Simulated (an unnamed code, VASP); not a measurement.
**BP in two plane-wave programs**

Wanted: the spread between two codes on one cell, functional and k mesh. The cell is taken from a series of runs on this material, whose earlier steps may have relaxed, scaled, displaced or heated it; both programs get it as it stands.

Main program and level: unnamed code; plane waves, with VASP 6.6.1 beside it; LDA.

## 1. The structure

The structure is cubic, space group F-43m (No. 216). Conventional cell: a = 4.513 Å, b = 4.513 Å, c = 4.513 Å, α = 90.00°, β = 90.00°, γ = 90.00°. B has 4 P at 1.95 Å nearest. Nearest to P lie 4 B at 1.95 Å. Farther neighbours are not listed.

## 2. The unnamed code: zone-centre phonons, LDA

The unnamed code runs on its default PAW (the set named soft_2) files.

Second derivatives magnify differences that forces hide, and they need a tight electronic threshold.

input.yaml reads:

```yaml
crystal:
  lattice:
    - [0.0, 2.2563891823, 2.2563891823]
    - [2.2563891823, 0.0, 2.2563891823]
    - [2.2563891823, 2.2563891823, 0.0]
  atoms:
    - { symbol: B, position: [0.0, 0.0, 0.0] }
    - { symbol: P, position: [0.25, 0.25, 0.25] }
kpoints:
  mp_grid: { grid: [12, 12, 12] }
hamiltonian:
  xc: lda
scf:
  occupations: { method: fixed }
output:
  eigenvalues: true
phonons:
  method: dfpt
  dielectric: true
  rigid_motions: translations
  qmesh: [4, 4, 4]
  temperatures: { t_max: 1000, t_step: 50 }
  qpath:
    path:
      - [[0.0, 0.0, 0.0], [-0.5, -0.5, 0.0], [-0.375, -0.375, 0.25]]
      - [[-0.375, 0.0, 0.375], [0.0, 0.0, 0.0], [0.0, 0.0, 0.5], [-0.5, -0.25, 0.25], [-0.5, -0.5, 0.0]]
    npoints: 10
```

Started as:

```sh
> dft run input.yaml --threads 4 --pin off --max-ram 16384MiB --backend cpu --events-out ev --progress --plain --runs-dir out
```

Numbers of over 12 decimals in the logs are rounded to 6 here.

The log of the run:

```text
Warning: phonons: the dynamical matrix that this run interpolates holds no multipole term above the dipole-dipole one, and a site of this crystal is no centre of inversion, so its interpolated transverse optical and acoustic branches and sound speeds can stay off near Gamma, and the density of states and the thermodynamics with them. What a run solves at a wave vector of phonons.qpoints, Gamma apart, where the deck admits one, is free of this, and under fd what a larger phonons.supercell samples
Engine: dft, aarch64-unknown-linux-gnu
Pseudopotentials: kind: paw
Pseudopotential: B, paw, valence charge 3, recommended cutoff 420 eV (normal), B.paw
Pseudopotential: P, paw, valence charge 5, recommended cutoff 420 eV (normal), P.paw
Functional definition: SPW92
  exchange = slater_x
  correlation = pw_c
Crystal: 2 atoms, lattice volume = 22.976 Å³
Basis set: ecut = 420 eV, 459 PW (Γ), exchange–correlation on 48×48×48 points (8 copies of the dense FFT grid, shifted against one another)
Bands: 8, of which v1, the nominal top of the filled ones, is band 4 counted from 1 (3 counted from 0)
Symmetry: 24 space group operations
k-points: 280 of 1728 (irreducible under 4 space group operations, time reversal used)
Non-local potential: B, projectors of the file, l = 0: 2, l = 1: 2, l = 2: 1
Non-local potential: P, projectors of the file, l = 0: 2, l = 1: 2, l = 2: 2
PAW form: soft (Blöchl's): semilocal exchange-correlation on the pseudo side does not see the compensation charge
PAW frozen core: B, regenerated for the run's functional, and the local potential with it (the file was generated under x = pbe(κ = 0.804, μ = 0.219515), c = pbe(β = 0.066725))
PAW frozen core: P, regenerated for the run's functional, and the local potential with it (the file was generated under x = pbe(κ = 0.804, μ = 0.219515), c = pbe(β = 0.066725))
PAW one-centre angular grid: B, 110 points (default); XC on 64 Gauss nodes
PAW one-centre angular grid: P, 110 points (default); XC on 64 Gauss nodes
Initial density: superposition of atomic densities (neutral atoms: chi_scale 0, normalization atom), corrected by the library's trained network
Initial wavefunctions: pseudopotential atomic-orbital guess
Functional: x = slater, c = lda
SCF iter   1: F=—  HF=-876.636409 eV  |F-HF|=—  |Δ(HF+E_count)|=         —  Δρ=5.35e-3  dr2=5.23e-3  ethr=1.77e-3  ⟨swp⟩=5.1  Hψ=16478  notcnv=0  defer=536
preconditioner: auto → none  [insulator: Δε(μ)=1.154 eV  Ē_g=12.822 eV  n_scr=0 (ndim 8)  ℏωp=21.9 eV  f_vac=0.000  ε∞_Penn≈3.9]
SCF iter   2: F=—  HF=-876.635447 eV  |F-HF|=—  |Δ(HF+E_count)|=   9.62e-4  Δρ=2.40e-3  dr2=8.41e-4  ethr=6.54e-5  ⟨swp⟩=2.5  Hψ=5519  notcnv=0  defer=545
SCF iter   3: F=—  HF=-876.635252 eV  |F-HF|=—  |Δ(HF+E_count)|=   1.96e-4  Δρ=1.08e-3  dr2=1.26e-4  ethr=1.05e-5  ⟨swp⟩=3.0  Hψ=3734  notcnv=0  defer=539
SCF iter   4: F=—  HF=-876.635235 eV  |F-HF|=—  |Δ(HF+E_count)|=   1.66e-5  Δρ=3.74e-4  dr2=1.71e-5  ethr=1.58e-6  ⟨swp⟩=1.0  Hψ=2240  notcnv=0  defer=492
SCF iter   5: F=—  HF=-876.635232 eV  |F-HF|=—  |Δ(HF+E_count)|=   2.91e-6  Δρ=6.80e-5  dr2=7.82e-7  ethr=2.14e-7  ⟨swp⟩=1.0  Hψ=2282  notcnv=0  defer=462
SCF iter   6: F=—  HF=-876.635232 eV  |F-HF|=—  |Δ(HF+E_count)|=   1.43e-9  Δρ=8.12e-6  dr2=1.76e-8  ethr=9.77e-9  ⟨swp⟩=2.1  Hψ=3335  notcnv=0  defer=452
SCF iter   7: F=—  HF=-876.635232 eV  |F-HF|=—  |Δ(HF+E_count)|=   4.66e-9  Δρ=2.04e-6  dr2=1.04e-9  ethr=2.20e-10  ⟨swp⟩=2.0  Hψ=3125  notcnv=0  defer=450
SCF iter   8: F=-876.635232 eV  HF=-876.635232 eV  |F-HF|=3.06e-11  |Δ(HF+E_count)|=  3.15e-10  Δρ=3.85e-7  dr2=4.02e-11  ethr=1.25e-12  ⟨swp⟩=10.7  Hψ=16094  notcnv=0
SCF 1 converged in 8 iterations: F = -876.635232 eV  dr2 = 4.02e-11
  greatest PAW one-centre occupation: 0.771 electrons in one spin orbital (limit 2), on the P atom at site 1 (counted from 0), in its partial waves of l = 0
NSCF: frozen V_eff on 1 k-points
DFPT response loops at Γ: preconditioner auto → none (the input reference at scf.mixing.eps_inf says where Resta's filter doesn't serve); β = 0.50; Broyden in place of MSR1
── the response to a field inside a basis, on 12×12×12 k-points: an SCF that follows is theirs, and a resumed run solves both again ──
Bands: 5, of which v1, the nominal top of the filled ones, is band 4 counted from 1 (3 counted from 0)
k-points: 182 of 1728 (irreducible under 6 space group operations, time reversal used)
Initial density: handed on by an earlier stage of this run
Initial wavefunctions: pseudopotential atomic-orbital guess (no wavefunctions were taken with the density)
Eigensolver: Dense (182 Hₖ)
SCF iter   1: F=—  HF=-876.635960 eV  |F-HF|=—  |Δ(HF+E_count)|=         —  Δρ=1.90e-4  dr2=1.02e-6  ethr=1.00e-1
preconditioner: auto → none  [insulator: Δε(μ)=1.333 eV  Ē_g=9.880 eV  n_scr=0 (ndim 8)  ℏωp=21.9 eV  f_vac=0.000  ε∞_Penn≈5.9]
SCF iter   2: F=—  HF=-876.635961 eV  |F-HF|=—  |Δ(HF+E_count)|=   1.15e-6  Δρ=9.67e-5  dr2=2.68e-7  ethr=1.28e-8
SCF iter   3: F=-876.635961 eV  HF=-876.635961 eV  |F-HF|=2.77e-8  |Δ(HF+E_count)|=   4.15e-7  Δρ=1.11e-5  dr2=3.52e-8  ethr=3.35e-9
SCF 1 converged in 3 iterations: F = -876.635961 eV  dr2 = 3.52e-8
DFPT response loops at Γ: mixed as the last ones told, above
NSCF: frozen V_eff on 72 k-points
NSCF: frozen V_eff on 1872 k-points
[...]
E sigma→0 (E₀):  -876.635232 eV
Fermi energy:    9.283421 eV
--- Per-component energies (eV) ---
  E_band       = 22.053635
  E_kinetic    = 122.872619
  E_local      = -68.933760  (includes V_loc(G=0)·N_el)
  E_nonlocal   = 47.006811
  E_hartree    = 16.760074
  E_xc         = -94.697196
  E_vxc        = -100.925229  (∫ρ·V_xc dr)
  E_paw        = -612.719854  (= ΣΔE_a)
  E_vpaw       = -11.486951  (= ΣTr[D̂ρ^β])
  E_aug_tail   = -0.000000  (compensation charges beyond the density's cutoff)
  E_ewald      = -287.087112
  E_core_change = 0.163186  (= ΣΔE_core)
  E_smearing   = -0.000000  (= −TS)
  E_closure    = 0.000000  (closes the sum)
  Σ components = -876.635232   (vs F -876.635232, Δ=0.00e0)
--- Band table (eV; the first three rows and the last of 280) ---
  k-point 0: bands = ["-6.2600", "9.2834", "9.2834", "9.2834", "12.6861", "12.6861", "12.6861", "16.8897"]
  k-point 1: bands = ["-6.1333", "8.3230", "9.0678", "9.0678", "12.9836", "12.9836", "13.0393", "17.2389"]
  k-point 2: bands = ["-5.7562", "6.4382", "8.6133", "8.6133", "13.3257", "13.5937", "13.5937", "18.0852"]
  k-point 279: bands = ["-1.0526", "1.2791", "3.5001", "3.6985", "14.5137", "15.9748", "16.5373", "16.8190"]
--- Phonons (Γ-DFPT): 2 representative perturbations + reference, on 280 of 1728 k-points (Σ response iterations 6) ---
  k mesh reduced under 4 symmetry operations, with k and −k counted as one. Each operation leaves every solved perturbation unchanged. A smaller set is not considered because the run solves the response to a homogeneous field
  ASR residual: 2.000e-4 → 0.000e0 eV/Å²; symmetrization residual: 2.865e-7 eV/Å²
  ASR residual per site (eV/Å²): 2.00e-4 4.71e-5
  Γ frequencies (cm⁻¹): 0.00 0.00 0.00 808.44 808.44 808.44
  ε∞ (high-frequency dielectric tensor):
        9.187026    -0.000000    -0.000000
       -0.000000     9.187026     0.000000
       -0.000000     0.000000     9.187026
  ε⁰ (static dielectric tensor: ions relaxed, cell fixed):
        9.330173    -0.000000    -0.000000
       -0.000000     9.330173     0.000000
       -0.000000     0.000000     9.330173
  ε⁰ − ε∞ (ionic part):
        0.143148     0.000000     0.000000
        0.000000     0.143148     0.000000
        0.000000     0.000000     0.143148
  softest optical mode at Γ: 808.44 cm⁻¹; the repairs (sum rule, projections) moved no ω² at Γ by more than (2.25 cm⁻¹)²
  Born effective charges Z* (e; rows j = field, columns β = displacement):
    site 0:
        -0.59166    0.00000   -0.00000
        -0.00000   -0.59166    0.00000
        -0.00000   -0.00000   -0.59166
    site 1:
         0.59166   -0.00000    0.00000
         0.00000    0.59166   -0.00000
         0.00000    0.00000    0.59166
  Z* charge neutrality: 5.156e-5 e pre-enforcement
  solved inside a basis spanned on kpoints, on 12×12×12 k-points, its susceptibility summed on 16×16×16: ε∞ is read to err by 2.6e-2, Z* by 5.5e-3 e (field_mesh: kpoints solves on kpoints); Z* is corrected for what the basis lacks
  optical modes at Γ without the LO–TO term, one row a degenerate level:
      ω (cm⁻¹)  modes    IR ((D/Å)²/amu)
        808.44      3             3.0236
  optical modes at Γ + LO–TO along q̂ = [1.0000, 0.0000, 0.0000]:
      ω (cm⁻¹)  modes    IR ((D/Å)²/amu)
        808.44      2             2.0157
        814.72      1             1.0079
  optical modes at Γ + LO–TO along q̂ = [0.0000, 1.0000, 0.0000]:
      ω (cm⁻¹)  modes    IR ((D/Å)²/amu)
        808.44      2             2.0157
        814.72      1             1.0079
  optical modes at Γ + LO–TO along q̂ = [0.0000, 0.0000, 1.0000]:
      ω (cm⁻¹)  modes    IR ((D/Å)²/amu)
        808.44      2             2.0157
        814.72      1             1.0079
--- Phonons (arbitrary-q DFPT): 8 irreducible q on the 4×4×4 mesh ---
  q = [0.0000, 0.0000, 0.0000] (star 1, of the zone-centre solve; hermiticity 2.97e-8, symmetrization 9.22e-16): -0.00 0.00 0.00 808.44 808.44 808.44
  q = [0.0000, 0.0000, 0.2500] (star 8, 2 solved perturbations on 936 of 1728 k-point pairs; hermiticity 2.53e-8, symmetrization 3.35e-15): 178.20 178.20 346.31 781.35 781.35 796.95
  q = [0.0000, 0.0000, -0.5000] (star 4, 2 solved perturbations on 476 of 1728 k-point pairs; hermiticity 6.35e-9, symmetrization 3.43e-15): 223.81 223.81 509.71 762.48 768.37 768.37
  q = [0.0000, 0.2500, 0.2500] (star 6, 4 solved perturbations in 1608 linear systems a pass and spin channel, the states on 510 of 1728 k-point pairs; hermiticity 1.13e-8, symmetrization 1.86e-15): 239.25 239.25 362.92 751.39 751.39 810.15
  q = [0.0000, 0.2500, -0.5000] (star 24, 4 solved perturbations in 5328 linear systems a pass and spin channel, the states on 1728 of 1728 k-point pairs; hermiticity 9.00e-9, symmetrization 1.27e-15): 283.87 364.28 458.88 704.66 731.61 790.11
  q = [0.0000, 0.2500, -0.2500] (star 12, 4 solved perturbations in 2892 linear systems a pass and spin channel, the states on 936 of 1728 k-point pairs; hermiticity 1.57e-8, symmetrization 5.53e-15): 262.04 353.97 412.89 717.16 743.94 791.60
  q = [0.0000, -0.5000, -0.5000] (star 3, 4 solved perturbations in 886 linear systems a pass and spin channel, the states on 280 of 1728 k-point pairs; hermiticity 1.64e-9, symmetrization 2.83e-15): 312.58 312.58 529.12 713.46 713.46 791.62
  q = [0.2500, -0.5000, -0.2500] (star 6, 4 solved perturbations in 1544 linear systems a pass and spin channel, the states on 510 of 1728 k-point pairs; hermiticity 1.33e-9, symmetrization 2.07e-15): 367.86 414.53 437.75 671.57 713.15 785.06
  sum rule: each row above includes the acoustic sum rule's correction from the zone centre's row sums; it moved no ω² by more than (2.24 cm⁻¹)²
  mesh force constants: q→R imaginary residual 1.32e-18; ASR residual 2.000e-4 → 0.000e0 eV/Å²; symmetrization residual 7.105e-15 eV/Å²
  interpolated dispersion: 63 rows × 6 modes
  density of states and harmonic sums: on the 24×24×24 q-mesh, interpolated from the force constants of a 4×4×4 supercell (with the dipole–dipole term)
  largest difference from the sums on the solved wave vectors: F 7.62e-3 eV, S 1.16e-5 and C_V 4.02e-6 eV/K
  zero-point energy: 0.202448 eV/cell   skipped modes (ω ≤ 0): 3   left out of the sums: 3.62e-5 of the cell's modes: C_V's classical limit lies that fraction below 3 k_B per atom; for a crystal, a wire or a layer, F and S can be off by more, and a phonons.interpolated_qmesh denser along its periods is the remedy for the sampling
[key lines of the parts left out:]
SCF converged after 8 iterations
Free energy (F): -876.635232 eV
```

The job ended after 48 s (4 threads of Arm Neoverse V2, shared host; peak memory 1.1 GiB).

The column dr2 measures how far the density is from self-consistency, as an energy; F and HF (Harris–Foulkes) agree once it is small.

[end of part 1 of 2]

[Lines on the potential files, build, host, timing and source positions are cut from VASP's logs without a mark.]

[Logs are printed without paths, hosts, clocks, repeated set-up lines and the standing remarks that a program may print on its own settings, such as how far it seeks lower states.]

[Hosts, paths, dates, database ids (printed as entryN), source tags and the programs' standing remarks are cut or masked in the printed files.]

[VASP runs that did not converge can be left out without a line of their own.]
